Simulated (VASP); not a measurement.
# BaCd2Ge2 (I4/mmm) in VASP: single point with PBEsol

Aim: the single point of BaCd2Ge2 with PBEsol.

All numbers are computed with VASP 6.6.1; they aren't measurements. Logs are shortened: lines on timing, memory, paths and dates and some standing lists are left out, and cuts for length are marked.

### 1 The cell of the first run

The structure is tetragonal, space group I4/mmm (No. 139). Conventional cell: a = 4.648 Å, b = 4.648 Å, c = 11.238 Å, α = 90.00°, β = 90.00°, γ = 90.00°. Within 4.7 Å of Ba (site symmetry 4/mmm) lie 10 Ge at 3.52 to 4.35 Å and 8 Cd at 3.65 Å and 4 Ba at 4.65 Å. Within 3.7 Å of Cd (site symmetry -4m2) lie 4 Ge at 2.79 Å and 4 Cd at 3.29 Å and 4 Ba at 3.65 Å. Within 3.6 Å of Ge (site symmetry 4mm) lie 1 Ge at 2.55 Å and 4 Cd at 2.79 Å and 4 Ba at 3.52 Å.

### 2 Single point, PBEsol

File INCAR:

```
SYSTEM = BaCd2Ge2
PREC     = Accurate       ! precision mode
ENCUT    = 520            ! plane-wave cutoff, eV
EDIFF    = 1E-7           ! SCF threshold, eV
ISMEAR   = 1              ! smearing method
SIGMA    = 0.2            ! smearing width, eV
LREAL    = .False.        ! projectors in reciprocal space
LASPH    = .True.         ! aspherical terms in the spheres
NELM     = 100            ! most SCF steps
ALGO     = Normal         ! electronic algorithm
ISIF     = 2              ! what is computed and relaxed
LWAVE    = .False.        ! write WAVECAR
LCHARG   = .False.        ! write CHGCAR
GGA      = PS             ! functional
NBANDS   = 39             ! bands
```

File KPOINTS:

```
regular mesh
0
Gamma
  10 10 10
  0 0 0
```

File POSCAR:

```
BaCd2Ge2
1.0
   -2.3238981716      2.3238981716      5.6191780732
    2.3238981716     -2.3238981716      5.6191780732
    2.3238981716      2.3238981716     -5.6191780732
Ba Cd Ge
1 2 2
Direct
    0.0000000000      0.0000000000      0.0000000000
    0.7500000000      0.2500000000      0.5000000000
    0.2500000000      0.7500000000      0.5000000000
    0.3867376961      0.3867376961      0.0000000000
    0.6132623039      0.6132623039      0.0000000000
```

Potentials or basis: VASP PAW PBE potentials, release 64 (Ba_sv, Cd, Ge_d).

Started as:

```bash
$ cat potpaw_PBE.64/Ba_sv/POTCAR potpaw_PBE.64/Cd/POTCAR potpaw_PBE.64/Ge_d/POTCAR > POTCAR
$ mpirun -np 1 vasp_std > vasp.out
```

OUTCAR:

```text
SYSTEM = BaCd2Ge2
   PREC = Accurate
   ENCUT = 520
   EDIFF = 1E-7
   ISMEAR = 1
   LREAL = .False.
   LASPH = .True.
   NELM = 100
   ISIF = 2
   GGA = PS

 ion  position               nearest neighbor table
   1  0.000  0.000  0.000-   5 3.52   5 3.52   5 3.52   4 3.52   5 3.52   4 3.52   4 3.52   4 3.52
                             2 3.65   3 3.65   2 3.65   3 3.65   2 3.65   2 3.65   3 3.65   3 3.65
   2  0.750  0.250  0.500-   4 2.79   5 2.79   4 2.79   5 2.79   3 3.29   3 3.29   3 3.29   3 3.29
                             1 3.65   1 3.65   1 3.65   1 3.65
   3  0.250  0.750  0.500-   4 2.79   5 2.79   4 2.79   5 2.79   2 3.29   2 3.29   2 3.29   2 3.29
                             1 3.65   1 3.65   1 3.65   1 3.65
   4  0.387  0.387  0.000-   5 2.55   3 2.79   2 2.79   3 2.79   2 2.79   1 3.52   1 3.52   1 3.52
                             1 3.52
   5  0.613  0.613  0.000-   4 2.55   2 2.79   3 2.79   2 2.79   3 2.79   1 3.52   1 3.52   1 3.52
                             1 3.52

  LATTYP: Found a body centered tetragonal cell.
 ALAT       =     4.6477963432
 C/A-ratio  =     2.4179966841

  Lattice vectors:

 A1 = (  -2.3238981716,   2.3238981716,   5.6191780732)
 A2 = (   2.3238981716,  -2.3238981716,   5.6191780732)
 A3 = (   2.3238981716,   2.3238981716,  -5.6191780732)

Analysis of symmetry for initial positions (statically):
=====================================================================
 Subroutine PRICEL returns:
 Original cell was already a primitive cell.

 Routine SETGRP: Setting up the symmetry group for a
 body centered tetragonal supercell.

 Subroutine GETGRP returns: Found 16 space group operations
 (whereof 16 operations were pure point group operations)
 out of a pool of 16 trial point group operations.

The static configuration has the point symmetry D_4h.

Analysis of symmetry for dynamics (positions and initial velocities):
=====================================================================
 Subroutine PRICEL returns:
 Original cell was already a primitive cell.

 Routine SETGRP: Setting up the symmetry group for a
 body centered tetragonal supercell.

 Subroutine GETGRP returns: Found 16 space group operations
 (whereof 16 operations were pure point group operations)
 out of a pool of 16 trial point group operations.

The dynamic configuration has the point symmetry D_4h.

 Subroutine INISYM returns: Found 16 space group operations
 (whereof 16 operations are pure point group operations),
 and found     1 'primitive' translations

[... 102 lines left out ...]
   EDIFFG = 0.1E-05   stopping-criterion for IOM
   NSW    =      0    number of steps for IOM
   IBRION =     -1    ionic relax: 0-MD 1-quasi-New 2-CG
   NFREE  =      0    steps in history (QN), initial steepest desc. (CG)
   ISIF   =      2    stress and relaxation
   ISYM   =      2    0-nonsym 1-usesym 2-fastsym
   POTIM  = 0.5000    time-step for ionic-motion
   TEBEG  =    0.0;   TEEND  =   0.0 temperature during run
   PSTRESS=    0.0 pullay stress
   NELECT =      62.0000    total number of electrons
   NUPDOWN=      -1.0000    fix difference up-down
   EMIN   =  10.00;   EMAX   =-10.00  energy-range for DOS
   EFERMI =   0.00;   METHOD = LEGACY
   ISMEAR =     1;   SIGMA  =   0.20  broadening in eV -4-tet -1-fermi 0-gaus
   EFERMI_NEDOS =   21; number of points for ismear=-14 and -15
   IALGO  =     38    algorithm
   IMIX   =      4    mixing-type and parameters
     AMIX     =   0.40;   BMIX     =  1.00
     AMIX_MAG =   1.60;   BMIX_MAG =  1.00
  volume/ion in A,a.u.               =      24.28       163.83
  Fermi-wavevector in a.u.,A,eV,Ry     =   1.308629  2.472949 23.300096  1.712509
  Thomas-Fermi vector in A             =   2.439282
   LORBIT       =      0    0 simple, 1 ext, 2 COOP (PROOUT), +10 PAW based schemes
   GGA     = PS    functional components
   LHFCALC =     F    Hartree Fock is set to
   AEXX    =    0.0000 exact exchange contribution
   IVDW    =     0    specifies the selected vdW correction
   LEPSILON=     F    determine dielectric tensor
   LRPA    =     F    only Hartree local field effects (RPA)
 non-spin polarized calculation
 Methfessel and Paxton  Order N= 1 SIGMA  =   0.20
  energy-cutoff  :      520.00
  volume of cell :      121.39
 maximum number of plane-waves:      3300
   NGX = 25   NGY = 25   NGZ = 25

 number of electron      62.0000011 magnetization

 Free energy of the ion-electron system (eV)
  ---------------------------------------------------
  ext. energy  EPLUGINS =         0.00000000
  ---------------------------------------------------
  free energy    TOTEN  =       -16.33745720 eV

  energy without entropy =      -16.33467466  energy(sigma->0) =      -16.33652969

 E-fermi :   4.1240     XC(G=0): -10.5125

 val. band max:        4.1133119416   @ k =  -0.2000  -0.2000   0.2000
 cond. band min:       4.1273431928   @ k =   0.0000   0.0000   0.0000
 fundamental gap:      0.0140312512
 Fermi energy:         4.1240381105

 k-point     1 :       0.0000    0.0000    0.0000
  band No.  band energies     occupation
      1     -23.9196      2.00000
      2     -20.4720      2.00000
      3     -20.3993      2.00000
      4     -20.3993      2.00000
      5     -20.3332      2.00000
      6     -20.3332      2.00000
[... 997 lines left out ...]
     38       8.7829      0.00000
     39       8.9243      0.00000

 [... further k-points ...]

------------------------ aborting loop because EDIFF is reached ----------------------------------------

  FORCE on cell =-STRESS in cart. coord.  units (eV):
  Direction    XX          YY          ZZ          XY          YZ          ZX
  --------------------------------------------------------------------------------------
  -------------------------------------------------------------------------------------
  Total        0.3252319      0.3252319      0.3536426      0.0000000     -0.0000000     -0.0000000
  in kB        4.2927614      4.2927614      4.6677560      0.0000000     -0.0000000     -0.0000000
  external PRESSURE =       4.4177596 kB  Pullay stress =       0.0000000 kB

 VOLUME and BASIS-vectors are now :
 -----------------------------------------------------------------------------
  energy-cutoff  :      520.00
  volume of cell :      121.39
      direct lattice vectors                 reciprocal lattice vectors
    -2.323898172  2.323898172  5.619178073     0.000000000  0.215155727  0.088980985
     2.323898172 -2.323898172  5.619178073     0.215155727  0.000000000  0.088980985
     2.323898172  2.323898172 -5.619178073     0.215155727  0.215155727  0.000000000

 POSITION                                       TOTAL-FORCE (eV/Angst)
 -----------------------------------------------------------------------------------
      0.00000      0.00000      0.00000         0.000000      0.000000     -0.000000
      0.00000      2.32390      2.80959         0.000000      0.000000     -0.000000
      2.32390      0.00000      2.80959         0.000000      0.000000     -0.000000
      0.00000      0.00000      4.34630        -0.000000     -0.000000      0.011285
      0.00000      0.00000      6.89206        -0.000000     -0.000000     -0.011285
 -----------------------------------------------------------------------------------
    total drift:                                0.000000      0.000000     -0.000000

  FREE ENERGIE OF THE ION-ELECTRON SYSTEM (eV)
  ---------------------------------------------------
  free  energy   TOTEN  =       -16.3374571988 eV

  energy  without entropy=      -16.3346746605  energy(sigma->0) =      -16.33652969
```

stdout:

```text
POSCAR found type information on POSCAR BaCdGe
 POSCAR found :  3 types and       5 ions
 scaLAPACK will be used
 -----------------------------------------------------------------------------
|                                                                             |
|                                                                             |
|     You enforced a specific xc type in the INCAR file but a different       |
|     I HOPE YOU KNOW WHAT YOU ARE DOING!                                     |
|                                                                             |
 -----------------------------------------------------------------------------

 LDA part: xc-table for (Slater+PW92), standard interpolation
 POSCAR, INCAR and KPOINTS ok, starting setup
 FFT: planning ... GRIDC
 FFT: planning ... GRID_SOFT
 FFT: planning ... GRID
 WAVECAR not read
 entering main loop
```

Run time: 13 min. Hardware: 1 thread of Intel Xeon Platinum 8375C at 2.90GHz (Ice Lake), shared host; peak memory 0.64 GiB.

What came out:

```yaml
Free_energy: -16.3375 eV
Pressure: 0.4 GPa
Largest_force: 0.011 eV/Å
Band_gap_on_the_k_mesh: zero (bands 31 and 32 overlap by 0.77 eV)
```

Forces on the atoms (eV/Å):
```
Ba   0.000  0.000  0.000
Cd   0.000  0.000  0.000
Cd   0.000  0.000  0.000
Ge   0.000  0.000  0.011
Ge   0.000  0.000 -0.011
```

Caveat: the PAW data sets were made with another functional, which shifts forces and pressure a little; spin-orbit coupling is left out, which moves the levels of the heavy elements.
